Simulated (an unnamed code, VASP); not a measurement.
# SnS2: VASP beside the unnamed code, part 2 of 2

Aim: how closely do two programs agree when they are given the same cell, functional and k mesh?

VASP 6.6.1 and the unnamed code.

So far: The structure; VASP: band structure, PBE0.

### Step 3. The unnamed code: band structure, PBE0

Level of this step: the unnamed code beside VASP: Kohn-Sham DFT, plane waves, PBE0 (unnamed code).

The unnamed code runs on its default PAW (the set named soft_2) files.

The same cell, functional, mesh and smearing now go to the unnamed code, which takes its cutoff from its data sets.

File input.yaml:

```yaml
crystal:
  lattice:
    - [3.6455999082, 0.0, 0.0]
    - [-1.8227999541, 3.1571821325, 0.0]
    - [0.0, 0.0, 5.8934]
  atoms:
    - { symbol: Sn, position: [0.0, 0.0, 0.0] }
    - { symbol: S, position: [0.6666666667, 0.3333333333, 0.751612321] }
    - { symbol: S, position: [0.3333333333, 0.6666666667, 0.248387679] }
hamiltonian:
  xc: pbe0
  pseudopotentials: { kind: paw }
kpoints:
  mp_grid: { grid: [5, 5, 3] }
  band_path:
    path:
      - [0.0, 0.0, 0.0]
      - [0.44444, 0.0, 0.0]
      - [0.38889, 0.22222, 0.0]
      - [0.18519, 0.18519, 0.0]
      - [0.07407, 0.07407, 0.0]
      - [0.0, 0.0, 0.11111]
      - [0.0, 0.0, 0.5]
      - [0.44444, 0.0, 0.5]
      - [0.38889, 0.22222, 0.5]
      - [0.18519, 0.18519, 0.5]
      - [0.5, 0.0, 0.38889]
      - [0.5, 0.0, 0.33333]
      - [0.33333, 0.33333, 0.0]
      - [0.33333, 0.33333, 0.5]
    npoints: 1
scf:
  occupations: { method: gaussian, width: 0.03 }
  n_extra_bands: 7
output:
  forces: true
  stress: true
  eigenvalues: true
```

On the command line:

```console
$ dft run input.yaml --threads 4 --pin off --max-ram 9216MiB --backend cpu --events-out ev --progress --plain --runs-dir out
```

Numbers of over 12 decimals in the logs are rounded to 6 here.

The log of the run:

```text
Warning: output.stress: scf.convergence.dr2_threshold = 1e-7 eV (the SCF's general default) is looser than the 3e-10 eV advised for a printed stress (1e-10 eV for each atom of the cell: 3). What an SCF threshold leaves in a stress goes as its square root, and in the free energy as the threshold itself, and one threshold admits the most on a small cell: [figures from the program's tests cut] Set scf.convergence.dr2_threshold to 3e-10 eV or tighter. The threshold is an SCF's pass mark: one that does not reach it within its budget of iterations ends unconverged, or closes short of it on a stop that the run arms, and scf.convergence.dr2_threshold's page says what that costs each kind of run
Warning: output.stress: scf.exx.energy_threshold = 1e-6 eV is looser than the 3e-8 eV advised for a stress under a hybrid functional (1e-8 eV for each atom of the cell: 3). Every SCF of the exchange loop can meet its threshold on dr2 while the loop round them stops early: no threshold on dr2 bounds what that leaves in the stress. Set scf.exx.energy_threshold to 3e-8 eV or tighter. The threshold is the loop's pass mark: a loop that does not reach it within its budget of cycles ends unconverged, and scf.exx.energy_threshold's page has the law
scf.n_extra_bands = 7 over 13 filled bands (N_el = 26.0): the run solves 20 bands
Engine: dft, aarch64-unknown-linux-gnu
Pseudopotentials: kind: paw
Pseudopotential: Sn, paw, valence charge 14, recommended cutoff 420 eV (normal), Sn.paw
Pseudopotential: S, paw, valence charge 6, recommended cutoff 420 eV (normal), S.paw
Functional definition: PBE0
  parameter a = 0.25
  parameter kappa = 0.804
  parameter beta = 0.066725
  exchange = (1 - a)*pbe_x(kappa = kappa, mu = beta*pi^2/3) + a*exact_x
  correlation = pbe_c(beta = beta)
Crystal: 3 atoms, lattice volume = 67.832 Å³
Basis set: ecut = 420 eV, 1315 PW (Γ), exchange–correlation on 50×50×80 points (8 copies of the dense FFT grid, shifted against one another)
Bands: 20, of which v1, the nominal top of the filled ones, is band 13 counted from 1 (12 counted from 0)
Symmetry: 12 space group operations
Space group: P-3m1 (ITA 164), of the structure as read, at distance tolerance 4.1e-5 Å
k-points: 12 of 75
Non-local potential: Sn, projectors of the file, l = 0: 2, l = 1: 2, l = 2: 2, l = 3: 2
Non-local potential: S, projectors of the file, l = 0: 2, l = 1: 2, l = 2: 2
PAW form: soft (Blöchl's): semilocal exchange-correlation on the pseudo side does not see the compensation charge
PAW frozen core: Sn, regenerated for the run's functional, and the local potential with it (the file was generated under x = pbe(κ = 0.804, μ = 0.219515), c = pbe(β = 0.066725))
PAW frozen core: S, regenerated for the run's functional, and the local potential with it (the file was generated under x = pbe(κ = 0.804, μ = 0.219515), c = pbe(β = 0.066725))
PAW one-centre angular grid: Sn, 590 points (default); XC on 64 Gauss nodes
PAW one-centre angular grid: S, 110 points (default); XC on 64 Gauss nodes
Initial density: superposition of atomic densities (neutral atoms: chi_scale 0, normalization atom), corrected by the library's trained network
Initial wavefunctions: pseudopotential atomic-orbital guess
Functional: x = pbe(κ = 0.804, μ = 0.219515), c = pbe(β = 0.066725), warm-up for x = 0.75 pbe(κ = 0.804, μ = 0.219515) + 0.25 exact, c = pbe(β = 0.066725)
SCF iter   1: F=—  HF=-7829.384339 eV  |F-HF|=—  |Δ(HF+E_count)|=         —  Δρ=1.27e-3  dr2=1.21e-3  ethr=1.77e-3  ⟨swp⟩=13.2  Hψ=1284  notcnv=0
preconditioner: auto → none  [insulator: Δε(μ)=1.476 eV  Ē_g=17.791 eV  σ=0.030 eV  W_gap=1.00  n_scr=22 (ndim 8)  ℏωp=23.0 eV  f_vac=0.024  D(μ)=0.00/eV (n_scr^D=0)]
SCF iter   2: F=—  HF=-7829.384643 eV  |F-HF|=—  |Δ(HF+E_count)|=   3.04e-4  Δρ=6.82e-4  dr2=4.10e-4  ethr=4.64e-6  ⟨swp⟩=4.8  Hψ=771  notcnv=0  defer=3
SCF iter   3: F=-7829.384731 eV  HF=-7829.384661 eV  |F-HF|=6.94e-5  |Δ(HF+E_count)|=   1.81e-5  Δρ=4.17e-4  dr2=6.59e-5  ethr=1.58e-6  ⟨swp⟩=3.2  Hψ=453  notcnv=0  defer=2
SCF 1 stopped early in 3 iterations: F = -7829.384731 eV  dr2 = 6.59e-5
  greatest PAW one-centre occupation: 0.993 electrons in one spin orbital (limit 2), on the Sn atom at site 0 (counted from 0), in its partial waves of l = 2
Initial density: handed on by an earlier stage of this run
Initial wavefunctions: those handed on with the density
Functional: x = 0.75 pbe(κ = 0.804, μ = 0.219515) + 0.25 exact, c = pbe(β = 0.066725)
Frozen-core exchange: fock
SCF iter   1: F=—  HF=-7834.272149 eV  |F-HF|=—  |Δ(HF+E_count)|=         —  Δρ=6.08e-3  dr2=1.81e-2  ethr=2.53e-6  ⟨swp⟩=8.7  Hψ=1249  notcnv=0
preconditioner: auto → none  [insulator: Δε(μ)=3.055 eV  Ē_g=20.668 eV  σ=0.030 eV  W_gap=1.00  n_scr=22 (ndim 8)  ℏωp=23.0 eV  f_vac=0.025  D(μ)=0.00/eV (n_scr^D=0)]
SCF iter   2: F=—  HF=-7834.267600 eV  |F-HF|=—  |Δ(HF+E_count)|=   4.55e-3  Δρ=2.72e-3  dr2=5.19e-3  ethr=2.53e-6  ⟨swp⟩=4.0  Hψ=758  notcnv=0
SCF iter   3: F=—  HF=-7834.279879 eV  |F-HF|=—  |Δ(HF+E_count)|=   1.23e-2  Δρ=1.88e-3  dr2=2.50e-3  ethr=2.53e-6  ⟨swp⟩=4.0  Hψ=790  notcnv=0
iter 4 solved again at ethr=1.38e-7 eV; its pass at ethr=2.53e-6 eV (dr2=3.60e-5 eV) is discarded
SCF iter   4: F=—  HF=-7834.279191 eV  |F-HF|=—  |Δ(HF+E_count)|=   6.89e-4  Δρ=2.28e-4  dr2=1.19e-4  ethr=1.38e-7  ⟨swp⟩=3.3  Hψ=889  notcnv=0
SCF iter   5: F=—  HF=-7834.279546 eV  |F-HF|=—  |Δ(HF+E_count)|=   3.55e-4  Δρ=2.09e-4  dr2=5.72e-5  ethr=1.37e-7  ⟨swp⟩=4.0  Hψ=582  notcnv=0
SCF iter   6: F=-7834.279530 eV  HF=-7834.279533 eV  |F-HF|=2.22e-6  |Δ(HF+E_count)|=   1.38e-5  Δρ=4.23e-5  dr2=4.40e-6  ethr=1.37e-7  ⟨swp⟩=3.4  Hψ=453  notcnv=0
SCF 2 stopped early in 6 iterations: F = -7834.279530 eV  dr2 = 4.40e-6
  Residual-converged pass: ⟨swp⟩=4.7  Hψ=659  notcnv=0  max |occ|·‖R‖ = 6.2e-6 eV (tolerance 6.7e-6 eV)  dr2=4.58e-6  dr2_onsite=3.47e-8  max |Δocc| = 0.0e0
hybrid outer 1: dexx = +1.494e-2 eV, tail = 4.71e-5 eV
Frozen-core exchange: fock
SCF iter   1: F=—  HF=-7834.279405 eV  |F-HF|=—  |Δ(HF+E_count)|=         —  Δρ=2.46e-5  dr2=6.66e-7  ethr=9.06e-7  ⟨swp⟩=4.9  Hψ=637  notcnv=0
preconditioner: auto → none  [insulator: Δε(μ)=3.090 eV  Ē_g=20.724 eV  σ=0.030 eV  W_gap=1.00  n_scr=22 (ndim 8)  ℏωp=23.0 eV  f_vac=0.025  D(μ)=0.00/eV (n_scr^D=0)]
SCF iter   2: F=—  HF=-7834.279405 eV  |F-HF|=—  |Δ(HF+E_count)|=   6.50e-7  Δρ=1.42e-5  dr2=1.02e-7  ethr=2.28e-9  ⟨swp⟩=4.2  Hψ=597  notcnv=0
SCF iter   3: F=—  HF=-7834.279405 eV  |F-HF|=—  |Δ(HF+E_count)|=   1.88e-8  Δρ=5.80e-6  dr2=1.40e-8  ethr=2.98e-10  ⟨swp⟩=3.6  Hψ=476  notcnv=0  defer=1
SCF iter   4: F=—  HF=-7834.279405 eV  |F-HF|=—  |Δ(HF+E_count)|=   4.38e-8  Δρ=1.76e-6  dr2=8.29e-9  ethr=2.96e-11  ⟨swp⟩=4.5  Hψ=696  notcnv=0  defer=3
SCF iter   5: F=-7834.279405 eV  HF=-7834.279405 eV  |F-HF|=1.82e-11  |Δ(HF+E_count)|=   2.53e-9  Δρ=2.53e-7  dr2=1.22e-10  ethr=2.96e-11  ⟨swp⟩=3.1  Hψ=444  notcnv=0
SCF 3 converged in 5 iterations: F = -7834.279405 eV  dr2 = 1.22e-10
  Residual-converged pass: ⟨swp⟩=4.0  Hψ=587  notcnv=0  max |occ|·‖R‖ = 5.4e-7 eV (tolerance 5.4e-7 eV)  dr2=1.18e-10  dr2_onsite=5.60e-12  max |Δocc| = 0.0e0
hybrid outer 2: dexx = +5.894e-7 eV, tail = 7.79e-9 eV, Δε = 1.98e-3 eV (about 4.44e-5 eV left of the loop's levels), ΔF = 7.23e-3 eV/Å (tail 7.57e-4)
NSCF: frozen V_eff on 14 k-points
hybrid SCF converged: 2 outer / 11 inner (+3 warm-up), last move |dexx| = 5.89e-7 eV, tail = 7.79e-9 eV
Stability not checked: this state was not tested for a lower state beside it, because the functional holds exact exchange (a hybrid, or Hartree-Fock), whose exchange loop this test does not read (fock_operator; see scf.lower_state_search)
Free energy (F): -7834.279405 eV
Frozen-core exchange: fock
Harris-Foulkes:  -7834.279405 eV  (|F-HF|=1.82e-11)
Internal energy: -7834.279405 eV  (E = F + TS)
E sigma→0 (E₀):  -7834.279405 eV
Fermi energy:    7.059922 eV
--- Per-component energies (eV) ---
  E_band       = -172.341903
  E_kinetic    = 400.188228
  E_local      = -1593.239894  (includes V_loc(G=0)·N_el)
  E_nonlocal   = 26.027961
  E_hartree    = 846.640617
  E_xc         = -440.536852
  E_vxc        = -207.788365  (∫ρ·V_xc dr)
  E_exx        = -69.904008  (= α·E_x^exact, valence–valence)
  E_paw        = -5413.953893  (= ΣΔE_a)
  E_vpaw       = -351.002994  (= ΣTr[D̂ρ^β])
  E_aug_tail   = 0.000002  (compensation charges beyond the density's cutoff)
  E_ewald      = -1589.598902
  E_core_change = 0.097335  (= ΣΔE_core)
  E_smearing   = -0.000000  (= −TS)
  E_closure    = 0.000000  (closes the sum)
  Σ components = -7834.279405   (vs F -7834.279405, Δ=0.00e0)
--- Forces (eV/Å), atoms counted from 1 ---
  atom   1  Sn     0.00000000    -0.00000000     0.00000000
  atom   2  S      0.00000000    -0.00000000     0.25458949
  atom   3  S      0.00000000     0.00000000    -0.25458949
  max |Σ_I F_I| component: 2.59e-31 eV/Å
--- Stress (GPa, compression-positive) ---
        0.817329       0.000000       0.000000
        0.000000       0.817329       0.000000
        0.000000       0.000000       0.429096
  P = ⅓ Tr σ = 0.6879 GPa (6.879 kbar)
--- Band table (eV; the first three rows and the last of 12) ---
  k-point 0: bands = [... 9 lower, 4.8519, 5.1967, 5.1967, 5.5149, 9.1507, 10.8510, 12.8216, 12.8216, ... 3 higher]
  k-point 1: bands = [... 9 lower, 4.7768, 4.7768, 5.3078, 5.3078, 10.1121, 10.9216, 12.6078, 12.6078, ... 3 higher]
  k-point 2: bands = [... 9 lower, 3.7240, 3.8065, 5.4271, 5.4537, 10.1150, 11.8549, 13.2628, 13.5173, ... 3 higher]
  k-point 11: bands = [... 9 lower, 1.5662, 2.5328, 4.6000, 5.0929, 9.7473, 12.8967, 13.4081, 14.2807, ... 3 higher]
```

Run time: 72 s. Hardware: 4 threads of Arm Neoverse N1, shared host; peak memory 1 GiB.

### Step 4. Comparison

Known differences besides the PAW data sets themselves: exact exchange at q = 0 is treated differently, which shows on coarse meshes; VASP keeps PBE cores, the unnamed code makes them for the functional; the cutoff is 420 eV in the unnamed code and 350 eV in VASP; VASP takes a coarser grid for exact exchange (PRECFOCK = Fast). Total energies have different zeros and are not compared.

The two programs side by side:

```
                     quantity  unnamed  VASP  difference
gap over the path points (eV)   3.024  3.037      -0.013
```

Forces (eV/Å; atoms numbered as in POSCAR):

```
atom       unnamed x, y, z          VASP x, y, z
 Sn1   0.000, 0.000, 0.000   0.000, 0.000, 0.000
  S2   0.000, 0.000, 0.255   0.000, 0.000, 0.262
  S3  0.000, 0.000, -0.255  0.000, 0.000, -0.262
```

Levels at points of the path, from each program's valence-band top (eV; 4 filled, then empty):

```
k (reciprocal lattice)                                 unnamed                                    VASP
     0.000 0.000 0.000  -0.68 -0.34 -0.34 -0.02 3.62 5.32 7.29  -0.68 -0.34 -0.34 -0.02 3.65 5.35 7.31
     0.444 0.000 0.000  -3.04 -2.75 -0.97 -0.26 3.33 6.26 7.74  -3.04 -2.73 -0.96 -0.25 3.34 6.29 7.75
     0.389 0.222 0.000  -3.74 -3.06 -1.55 -1.21 3.79 8.39 8.44  -3.72 -3.06 -1.54 -1.21 3.80 8.42 8.46
     0.185 0.185 0.000  -3.73 -1.62 -1.39 -0.25 4.41 7.79 7.92  -3.72 -1.61 -1.37 -0.24 4.41 7.82 7.94
     0.074 0.074 0.000   -1.67 -0.54 -0.38 0.00 4.46 6.20 6.86   -1.66 -0.54 -0.36 0.00 4.49 6.22 6.88
     0.000 0.000 0.111  -0.70 -0.32 -0.32 -0.28 3.80 5.33 7.25  -0.69 -0.32 -0.32 -0.28 3.84 5.36 7.27
     0.000 0.000 0.500  -0.78 -0.78 -0.20 -0.20 4.83 5.40 7.00  -0.77 -0.77 -0.20 -0.20 4.87 5.43 7.02
     0.444 0.000 0.500  -2.57 -1.99 -0.83 -0.62 3.14 6.46 7.46  -2.56 -1.99 -0.82 -0.62 3.15 6.49 7.48
     0.389 0.222 0.500  -4.17 -3.28 -0.52 -0.36 4.51 7.16 7.47  -4.15 -3.27 -0.51 -0.35 4.51 7.18 7.48
     0.185 0.185 0.500  -3.10 -2.10 -0.81 -0.80 4.48 7.22 8.33  -3.09 -2.08 -0.80 -0.79 4.49 7.24 8.34
```

The forces differ by 3.7 meV/Å r.m.s., which is 3.0 % of the r.m.s. force of 0.12 eV/Å (both taken over all components). Among the levels compared (up to four filled and three empty ones at each point), filled levels agree within 18 meV and empty ones within 42 meV.

### Step 5. Outcome

```json
{
 "difference in gap over the path points (band structure, PBE0)": "-0.013 eV"
}
```

In words: The difference in gap over the path points is -0.013 eV (band structure, PBE0), within the 0.08 eV picked in this series as the mark of a large difference. How closely two codes agree says nothing of how well the functional describes the real material.

[Lines on the potential files, build, host, timing and source positions are cut from VASP's logs without a mark.]

[Logs are printed without paths, hosts, clocks, repeated set-up lines and the standing remarks that a program may print on its own settings, such as how far it seeks lower states.]

[Hosts, paths, dates, database ids (printed as entryN), source tags and the programs' standing remarks are cut or masked in the printed files.]
